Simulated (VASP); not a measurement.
# BiBrO (P1) in VASP: a series of runs

BiBrO is run at these levels: PBEsol; tasks: single point.

Everything below comes from runs of VASP 6.6.1. Logs are shortened: lines on timing, memory, paths and dates and some standing lists are left out, and cuts for length are marked.

## (1) The cell of the first run

The typed cell holds 18 atoms: a = 5.652 Å, b = 8.269 Å, c = 8.937 Å, α = 90.00°, β = 108.43°, γ = 90.00°.

## (2) Single point, PBEsol

File INCAR:

```
SYSTEM = BiBrO
PREC = Accurate
ENCUT = 520
EDIFF = 1E-6
ISMEAR = -1
SIGMA = 0.1551
LREAL = Auto
LASPH = .True.
NELM = 120
ALGO = Normal
ISIF = 2
LWAVE = .False.
LCHARG = .False.
GGA = PS
NBANDS = 99
GGA_COMPAT = .False.
ISYM = -1
```

File KPOINTS:

```
explicit points
2
Reciprocal
  0.25000000   0.00000000   0.25000000 2
  0.25000000   0.00000000   0.75000000 2
```

File POSCAR:

```
BiBrO
1.0
   -3.9968822639     -3.9968822639      0.0000000000
    0.0000000000      0.0000000000      8.2690599898
   -3.9968822639      7.9937645278      0.0000000000
Bi Br O
6 6 6
Direct
    0.4589835808      0.1648170411      0.4647541619
    0.1759722421      0.1451388672      0.8350980705
    0.8323118989      0.1466866852      0.1524456547
    0.3822228341      0.8531005953      0.1867731607
   -0.0138251091      0.8490310880      0.5213654533
    0.6598744953      0.8610245915      0.8187937791
    0.4676887826      0.7054707557      0.4889638651
    0.1214211398      0.6646848622      0.7974045242
    0.8877951444      0.6510112403      0.2505926538
    0.3623960471      0.3167828028      0.1428219870
   -0.0023246452      0.2574954109      0.4998028967
    0.6729986414      0.3505098528      0.8768828890
    0.6686525872      0.0202366412      0.3395662528
    0.3234647861      0.0324799917      0.6719861022
    0.0430300391     -0.0472334220      0.0170232685
    0.1678427390      0.0085441392      0.3150366336
    0.7528641413     -0.0002226372      0.6437199039
    0.5525837025     -0.0025008889      0.0019392615
```

Potentials or basis: VASP PAW PBE potentials, release 64 (Bi_d, Br, O).

Started as:

```console
$ cat potpaw_PBE.64/Bi_d/POTCAR potpaw_PBE.64/Br/POTCAR potpaw_PBE.64/O/POTCAR > POTCAR
$ mpirun -np 1 vasp_std > vasp.out
```

OUTCAR:

```text
SYSTEM = BiBrO
   PREC = Accurate
   ENCUT = 520
   EDIFF = 1E-6
   ISMEAR = -1
   LREAL = Auto
   LASPH = .True.
   NELM = 120
   ISIF = 2
   GGA = PS
   ISYM = -1

 ion  position               nearest neighbor table
   1  0.459  0.165  0.465-  16 2.19  13 2.22  17 2.35  14 2.47  11 2.83  10 3.03  11 3.06   4 3.51
                             3 3.76   5 3.87   5 3.88   6 3.92
   2  0.176  0.145  0.835-  14 2.11  18 2.50  15 2.55  17 2.74  10 2.98  11 2.99  12 3.20   5 3.62
                             6 3.64   6 3.71   4 3.84   3 3.89   3 3.91
   3  0.832  0.147  0.152-  18 2.12  16 2.30  13 2.39  15 2.52  12 2.88  10 2.98  11 3.08  10 3.34
                             4 3.60   6 3.69   1 3.76   4 3.88   2 3.89   2 3.91
   4  0.382  0.853  0.187-  15 2.19  13 2.24  16 2.31  18 2.47   7 2.86   9 3.20   1 3.51   3 3.60
                             5 3.76   2 3.84   3 3.88
   5  0.986  0.849  0.521-  17 2.32  13 2.45  14 2.47  16 2.72   8 2.79   9 2.83   7 3.07   7 3.09
                             2 3.62   6 3.68   4 3.76   1 3.87   1 3.88   6 3.90
   6  0.660  0.861  0.819-  17 2.14  18 2.22  14 2.40  15 2.45   7 3.08   8 3.13   2 3.64   5 3.68
                             3 3.69   2 3.71   5 3.90   1 3.92
   7  0.468  0.705  0.489-   4 2.86   5 3.07   6 3.08   5 3.09
   8  0.121  0.665  0.797-   5 2.79   6 3.13
   9  0.888  0.651  0.251-   5 2.83   4 3.20
  10  0.362  0.317  0.143-   2 2.98   3 2.98   1 3.03   3 3.34
  11  0.998  0.257  0.500-   1 2.83   2 2.99   1 3.06   3 3.08
  12  0.673  0.351  0.877-   3 2.88   2 3.20
  13  0.669  0.020  0.340-   1 2.22   4 2.24   3 2.39   5 2.45
  14  0.323  0.032  0.672-   2 2.11   6 2.40   1 2.47   5 2.47
  15  0.043  0.953  0.017-   4 2.19   6 2.45   3 2.52   2 2.55
  16  0.168  0.009  0.315-   1 2.19   3 2.30   4 2.31   5 2.72
  17  0.753  1.000  0.644-   6 2.14   5 2.32   1 2.35   2 2.74
  18  0.553  0.997  0.002-   3 2.12   6 2.22   4 2.47   2 2.50

IMPORTANT INFORMATION: All symmetrisations will be switched off!
NOSYMM: (Re-)initialisation of all symmetry stuff for point group C_1.

----------------------------------------------------------------------------------------

                                     Primitive cell

  volume of cell :     396.2964

  direct lattice vectors                    reciprocal lattice vectors
    -3.996882264 -3.996882264  0.000000000    -0.166796674 -0.083398337  0.000000000
     0.000000000  0.000000000  8.269059990     0.000000000  0.000000000  0.120932730
    -3.996882264  7.993764528  0.000000000    -0.083398337  0.083398337  0.000000000

  length of vectors
     5.652445105  8.269059990  8.937300440     0.186484350  0.120932730  0.117943059

  position of ions in fractional coordinates (direct lattice)
     0.458983581  0.164817041  0.464754162
     0.175972242  0.145138867  0.835098071
     0.832311899  0.146686685  0.152445655
[... 85 lines left out ...]
   IMIX   =      4    mixing-type and parameters
     AMIX     =   0.40;   BMIX     =  1.00
     AMIX_MAG =   1.60;   BMIX_MAG =  1.00
  volume/ion in A,a.u.               =      22.02       148.57
  Fermi-wavevector in a.u.,A,eV,Ry     =   1.229810  2.324003 20.577883  1.512432
  Thomas-Fermi vector in A             =   2.364683
   LORBIT       =      0    0 simple, 1 ext, 2 COOP (PROOUT), +10 PAW based schemes
   GGA     = PS    functional components
   LHFCALC =     F    Hartree Fock is set to
   AEXX    =    0.0000 exact exchange contribution
   IVDW    =     0    specifies the selected vdW correction
   LEPSILON=     F    determine dielectric tensor
   LRPA    =     F    only Hartree local field effects (RPA)
 non-spin polarized calculation
  energy-cutoff  :      520.00
  volume of cell :      396.30
 maximum number of plane-waves:     10684
 NGX is ok and might be reduce to    42
   NGX = 21   NGY = 31   NGZ = 33

 number of electron     168.0000006 magnetization

 Free energy of the ion-electron system (eV)
  ---------------------------------------------------
  ext. energy  EPLUGINS =         0.00000000
  ---------------------------------------------------
  free energy    TOTEN  =       -86.08753901 eV

  energy without entropy =      -86.08662846  energy(sigma->0) =      -86.08708373

 E-fermi :   5.0182     XC(G=0):  -9.7806

 val. band max:        3.5348780742   @ k =   0.2500   0.0000   0.7500
 cond. band min:       6.3199996702   @ k =   0.2500   0.0000   0.7500
 fundamental gap:      2.7851215960
 Fermi energy:         5.0181581559

 k-point     1 :       0.2500    0.0000    0.2500
  band No.  band energies     occupation
      1     -18.8301      2.00000
      2     -18.7812      2.00000
      3     -18.7584      2.00000
      4     -18.6718      2.00000
      5     -18.6598      2.00000
      6     -18.5688      2.00000
[... 88 lines left out ...]
     95       8.5525      0.00000
     96       8.7338      0.00000

 k-point     2 :       0.2500    0.0000    0.7500
  band No.  band energies     occupation
      1     -18.8299      2.00000
      2     -18.7809      2.00000
      3     -18.7583      2.00000
      4     -18.6719      2.00000
      5     -18.6594      2.00000
      6     -18.5692      2.00000
[... 88 lines left out ...]
     95       8.5303      0.00000
     96       8.6658      0.00000
 [bands above 96 left out]

------------------------ aborting loop because EDIFF is reached ----------------------------------------

  FORCE on cell =-STRESS in cart. coord.  units (eV):
  Direction    XX          YY          ZZ          XY          YZ          ZX
  --------------------------------------------------------------------------------------
  -------------------------------------------------------------------------------------
  Total        5.9803473      6.9737473      8.3298079     -2.7156112      2.9134477     -1.7502693
  in kB       24.1778053     28.1939990     33.6763846    -10.9788805     11.7787091     -7.0761228
  external PRESSURE =      28.6827296 kB  Pullay stress =       0.0000000 kB

 VOLUME and BASIS-vectors are now :
 -----------------------------------------------------------------------------
  energy-cutoff  :      520.00
  volume of cell :      396.30
      direct lattice vectors                 reciprocal lattice vectors
    -3.996882264 -3.996882264  0.000000000    -0.166796674 -0.083398337  0.000000000
     0.000000000  0.000000000  8.269059990     0.000000000  0.000000000  0.120932730
    -3.996882264  7.993764528  0.000000000    -0.083398337  0.083398337  0.000000000

 POSITION                                       TOTAL-FORCE (eV/Angst)
 -----------------------------------------------------------------------------------
     -3.69207      1.88063      1.36288        -0.913459      0.356617     -0.079708
     -4.04113      5.97224      1.20016        -0.056979      0.796887     -0.002844
     -3.93596     -2.10804      1.21296        -1.316675     -0.199961      0.067007
     -2.27421     -0.03468      7.05434         0.719895      0.138517     -0.183807
     -6.02546      0.22605      7.02069         0.433615     -0.667424      1.127575
     -5.91006      3.90780      7.11986        -0.238195      0.185096     -0.349754
[... 10 lines left out ...]
     -5.58198      2.13664      8.26722        -1.733798     -0.046086      0.468716
     -2.21636     -2.19311      8.24838         1.364461      0.688110     -0.314618
 -----------------------------------------------------------------------------------
    total drift:                                0.001247     -0.009910     -0.001226

  FREE ENERGIE OF THE ION-ELECTRON SYSTEM (eV)
  ---------------------------------------------------
  free  energy   TOTEN  =       -86.0875390076 eV

  energy  without entropy=      -86.0866284619  energy(sigma->0) =      -86.08708373
```

OSZICAR:

```text
N       E                     dE             d eps       ncg     rms          rms(c)
DAV:   1     0.220907581502E+04    0.22091E+04   -0.78515E+04   396   0.186E+03
DAV:   2     0.314124292186E+03   -0.18950E+04   -0.18466E+04   428   0.515E+02
DAV:   3    -0.674655597960E+02   -0.38159E+03   -0.36927E+03   474   0.238E+02
DAV:   4    -0.972310035435E+02   -0.29765E+02   -0.29248E+02   456   0.657E+01
DAV:   5    -0.986392249562E+02   -0.14082E+01   -0.14022E+01   528   0.137E+01    0.213E+01
DAV:   6    -0.862266047016E+02    0.12413E+02   -0.56122E+01   584   0.476E+01    0.957E+00
DAV:   7    -0.861907911666E+02    0.35814E-01   -0.11780E+01   440   0.124E+01    0.651E+00
DAV:   8    -0.861584884192E+02    0.32303E-01   -0.33178E+00   544   0.637E+00    0.268E+00
DAV:   9    -0.860801196701E+02    0.78369E-01   -0.28350E-01   528   0.302E+00    0.789E-01
DAV:  10    -0.860866212076E+02   -0.65015E-02   -0.74700E-02   456   0.133E+00    0.255E-01
DAV:  11    -0.860872426644E+02   -0.62146E-03   -0.89250E-03   504   0.389E-01    0.162E-01
DAV:  12    -0.860874262407E+02   -0.18358E-03   -0.26955E-03   568   0.212E-01    0.777E-02
DAV:  13    -0.860874951297E+02   -0.68889E-04   -0.38064E-04   472   0.848E-02    0.434E-02
DAV:  14    -0.860875400201E+02   -0.44890E-04   -0.21956E-04   520   0.522E-02    0.221E-02
DAV:  15    -0.860875389501E+02    0.10699E-05   -0.33146E-05   520   0.298E-02    0.119E-02
DAV:  16    -0.860875387456E+02    0.20453E-06   -0.13329E-05   400   0.139E-02    0.387E-03
DAV:  17    -0.860875390076E+02   -0.26195E-06   -0.32439E-06   360   0.745E-03
   1 F= -.86087539E+02 E0= -.86087084E+02  d E =-.910546E-03
```

Wall time 1.8 min (1 thread of Intel Xeon Platinum 8488C (Sapphire Rapids), shared host); peak memory 0.44 GiB.

What came out:

* Free energy: -86.0875 eV
* Pressure: 2.9 GPa
* Largest force: 2.540 eV/Å
* Band gap on the k mesh: 2.79 eV

Forces on the atoms (eV/Å):
```
Bi  -0.913  0.357 -0.080
Bi  -0.057  0.797 -0.003
Bi  -1.317 -0.200  0.067
Bi   0.720  0.139 -0.184
Bi   0.434 -0.667  1.128
Bi  -0.238  0.185 -0.350
Br  -0.687  0.325 -1.047
Br  -0.439  0.108 -0.361
Br   0.729 -0.508 -0.364
Br   0.023  0.730  0.659
Br   0.410  0.613  2.228
Br   0.579 -0.718  0.083
O    0.859 -0.983 -0.956
O   -0.572 -0.086 -1.912
O    1.837 -0.812  1.555
O   -0.999  0.079 -0.618
O   -1.734 -0.046  0.469
O    1.364  0.688 -0.315
```

Stress tensor (GPa, compression positive):
```
 2.42 -1.10 -0.71
-1.10  2.82  1.18
-0.71  1.18  3.37
```

Levels at points of the mesh, in eV from the valence-band top:
```tsv
k point	band 80	band 81	band 82	band 83	band 84	band 85	band 86	band 87	band 88	band 89
(0.25, 0.00, 0.25)	-0.49	-0.29	-0.16	-0.09	0.00	3.16	3.28	3.63	3.76	3.94
```

Caveat: the atoms stand as in a frame of molecular dynamics; the PAW data sets were made with another functional, which shifts forces and pressure a little; spin-orbit coupling is left out, which moves the levels of the heavy elements; a shifted mesh leaves out Γ, where band edges can lie. A k mesh can miss the band edges.

## (3) Single point, PBEsol

File INCAR:

```
SYSTEM = BiBrO
PREC = Accurate
ENCUT = 520
EDIFF = 1E-6
ISMEAR = -1
SIGMA = 0.1551
LREAL = Auto
LASPH = .TRUE.
NELM = 120
ALGO = Normal
ISIF = 2
LWAVE = .FALSE.
LCHARG = .FALSE.
GGA = PS
NBANDS = 99
GGA_COMPAT = .FALSE.
ISYM = -1
```

KPOINTS is that of step 2.

File POSCAR:

```
BiBrO
1.0
   -3.9968822639     -3.9968822639      0.0000000000
    0.0000000000      0.0000000000      8.2690599898
   -3.9968822639      7.9937645278      0.0000000000
Bi Br O
6 6 6
Direct
    0.4830220672      0.1551467762      0.4862594238
    0.1845072279      0.1654767291      0.8343634146
    0.8674028333      0.1521518772      0.1554859410
    0.3390447630      0.8162134521      0.1595140807
   -0.0058119467      0.8718739505      0.5173243869
    0.6572479481      0.8406095746      0.8220895979
    0.5541785289      0.6231707118      0.5509300803
    0.1549839664      0.6420977725      0.8231239041
    0.7901629632      0.6419267736      0.1806509722
    0.2940702917      0.3780652219      0.2008031795
   -0.0305108645      0.3834795012      0.4904543601
    0.6532364047      0.3358444616      0.8062264003
    0.6508240244     -0.0303862834      0.3278135090
    0.3385042584      0.0238496274      0.6889255554
    0.0758085044     -0.0197258213      0.0253636026
    0.1579160018     -0.0197244911      0.3472272240
    0.8042028230      0.0234362794      0.6662693130
    0.5597166789     -0.0195771950      0.0098249913
```

Potentials or basis: VASP PAW PBE potentials, release 64 (Bi_d, Br, O).

Started as:

```console
$ cat potpaw_PBE.64/Bi_d/POTCAR potpaw_PBE.64/Br/POTCAR potpaw_PBE.64/O/POTCAR > POTCAR
$ mpirun -np 1 vasp_std > vasp.out
```

Wall time 97 s (1 thread of Intel Xeon Platinum 8488C (Sapphire Rapids), shared host); peak memory 0.44 GiB.

It converged, with:

| Property | Result |
| --- | --- |
| Free energy | -86.4198 eV |
| Pressure | -3.4 GPa |
| Largest force | 2.821 eV/Å |
| Band gap on the k mesh | 2.50 eV |

Forces on the atoms (eV/Å):
```
Bi   0.089 -0.377 -0.398
Bi  -0.204  0.614 -0.273
Bi  -0.033  0.418 -1.691
Bi  -1.400  0.090 -0.094
Bi   0.935 -0.218 -0.908
Bi  -0.442  0.267  0.273
Br   0.802 -0.122  1.089
Br  -0.618  0.201  0.540
Br  -0.207 -0.741  0.083
Br   0.167 -0.653 -0.600
Br  -0.384  0.019 -1.534
Br  -0.677  0.857 -0.179
O   -0.350  0.711  1.247
O    0.795 -0.596 -0.969
O    1.868 -0.167  2.108
O    0.024 -0.345  1.130
O   -0.991 -0.401 -0.468
O    0.628  0.443  0.643
```

Stress tensor (GPa, compression positive):
```
-3.36 -0.10  0.68
-0.10 -2.94  0.99
 0.68  0.99 -3.76
```

Levels at points of the mesh, in eV from the valence-band top:
```
           k point  band 82  band 83  band 84  band 85  band 86  band 87
(0.25, 0.00, 0.25)    -0.28    -0.13     0.00     2.50     2.67     2.80
```

Caveat: the cell stands under tension; the atoms stand as in a frame of molecular dynamics; the PAW data sets were made with another functional, which shifts forces and pressure a little; spin-orbit coupling is left out, which moves the levels of the heavy elements; a shifted mesh leaves out Γ, where band edges can lie. A k mesh can miss the band edges.

## (4) Single point, PBEsol

File INCAR:

```
  ALGO = Normal
  EDIFF = 1E-6
  ENCUT = 520
  GGA = PS
  GGA_COMPAT = F
  ISIF = 2
  ISMEAR = -1
  ISYM = -1
  LASPH = T
  LCHARG = F
  LREAL = Auto
  LWAVE = F
  NBANDS = 99
  NELM = 120
  PREC = Accurate
  SIGMA = 0.1551
```

KPOINTS is that of step 3.

File POSCAR:

```
BiBrO
1.0
   -3.9968822639     -3.9968822639      0.0000000000
    0.0000000000      0.0000000000      8.2690599898
   -3.9968822639      7.9937645278      0.0000000000
Bi Br O
6 6 6
Direct
    0.5460993151      0.1626446055      0.5140267333
    0.1645767767      0.1443364786      0.8392711565
    0.8482147107      0.1540967174      0.1774777489
    0.3094472771      0.8283657403      0.1383359904
   -0.0132556652      0.8368174869      0.4848142140
    0.6558073252      0.8604270629      0.8280179687
    0.5166719617      0.6796984188      0.5093059704
    0.1842417710      0.6279045026      0.8512563315
    0.7996598654      0.6548344076      0.0993766242
    0.2320083352      0.4045116379      0.1797215811
    0.0372005787      0.3374211825      0.5425938328
    0.6827018711      0.3199613987      0.8644552859
    0.7074211381      0.0146340697      0.3345189855
    0.2826111100      0.0324734614      0.6533714266
    0.0099147279     -0.0097365360      0.0304732519
    0.2486428841      0.0060515947      0.3199465439
    0.8654395530      0.0119682286      0.6794741052
    0.4810384377     -0.0030274300     -0.0152153594
```

Started as:

```console
$ cat potpaw_PBE.64/Bi_d/POTCAR potpaw_PBE.64/Br/POTCAR potpaw_PBE.64/O/POTCAR > POTCAR
$ mpirun -np 1 vasp_std > vasp.out
```

Wall time 1.8 min (1 thread of Intel Xeon Platinum 8488C (Sapphire Rapids), shared host); peak memory 0.44 GiB.

It converged, with:

```yaml
Free_energy: -86.0210 eV
Pressure: -1.4 GPa
Largest_force: 2.474 eV/Å
Band_gap_on_the_k_mesh: 2.38 eV
```

Forces in eV/Å, atoms in the order of the input:
```
Bi   1.351  0.180 -0.589
Bi  -0.660  0.007  1.593
Bi  -0.899 -1.062  0.061
Bi  -1.022  0.366  0.394
Bi  -0.713 -0.092  1.820
Bi   0.142  0.333  0.282
Br  -0.053 -0.119 -0.044
Br   0.631 -0.604  0.854
Br  -0.536  0.981  0.382
Br  -1.103 -0.258 -1.004
Br   0.607 -0.424  0.650
Br   0.696 -0.363 -0.024
O   -1.001  0.708 -1.223
O   -1.023 -1.536 -1.648
O    1.886 -0.811  0.209
O    0.494  1.615  0.231
O    1.880  0.498 -1.301
O   -0.678  0.579 -0.643
```

Stress tensor (GPa, compression positive):
```
-1.42 -0.29  1.85
-0.29 -1.75 -1.22
 1.85 -1.22 -1.06
```

Levels at points of the mesh, in eV from the valence-band top:
```csv
k point,band 82,band 83,band 84,band 85,band 86,band 87
"(0.25, 0.00, 0.25)",-0.37,-0.24,0.00,2.38,2.80,3.04
```

Caveat: the atoms stand as in a frame of molecular dynamics; the PAW data sets were made with another functional, which shifts forces and pressure a little; spin-orbit coupling is left out, which moves the levels of the heavy elements; a shifted mesh leaves out Γ, where band edges can lie.

## (5) Summary

| cell | gap on the mesh (eV) | pressure (GPa) | largest force (eV/Å) |
| --- | --- | --- | --- |
| as given, atomic positions A | 2.79 | 2.9 | 2.54 |
| as given, atomic positions B | 2.50 | -3.4 | 2.82 |
| as given, atomic positions C | 2.38 | -1.4 | 2.47 |

Alike in all rows: task single point; level PBEsol; potentials or basis VASP PAW PBE potentials, release 64 (Bi_d, Br, O); no spin polarisation; k mesh 2 × 1 × 2, shifted; cutoff (eV) 520; smearing fermi-dirac 0.1551 eV.

Caveats: the atoms stand as in a frame of molecular dynamics; the PAW data sets were made with another functional, which shifts forces and pressure a little; spin-orbit coupling is left out, which moves the levels of the heavy elements; a shifted mesh leaves out Γ, where band edges can lie; the cell stands under tension (at least some runs).

Total energies depend on the potentials used, so only differences within one code and one set of settings carry meaning.
